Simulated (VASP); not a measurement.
Runs of VASP 6.6.1 on RbAu. The structure is cubic, space group Pm-3m (No. 221). The conventional cell has a = 4.070 Å, b = 4.070 Å, c = 4.070 Å, α = 90.00°, β = 90.00°, γ = 90.00°. Rb (site symmetry m-3m) is surrounded by 8 Au at 3.53 Å. Au (site symmetry m-3m) is surrounded by 8 Rb at 3.53 Å. 

```csv
cell,gap on the mesh (eV),pressure (GPa)
"Pm-3m, 33.72 Å³/atom",none,-2.0
"Pm-3m, 34.41 Å³/atom",0.09,-2.2
"Pm-3m, 32.35 Å³/atom",none,(a)
"Pm-3m, 33.03 Å³/atom",none,(b)
```

Alike in all rows: task single point; level LDA; potentials or basis VASP PAW LDA potentials, release 64 (Rb_sv, Au); no spin polarisation; k mesh 6 × 6 × 6; cutoff (eV) 520; smearing fermi-dirac 0.05 eV.

Estimate the missing entries.

(a) -1.5; (b) -1.8.


A k mesh can miss the band edges, and the runs leave out spin-orbit coupling on Au, Rb.

A gap of «none» marks a metal or a gap under the smearing width.

Time and hardware: 4 timed runs behind this (LDA single point; inputs of 2 atoms) took 7.2 to 8.9 s of wall time each, on one MPI rank of Intel Xeon 6975P-C (Granite Rapids). Launch command: `mpirun -np 1 vasp_std > vasp.out`. The hosts were shared with other jobs.
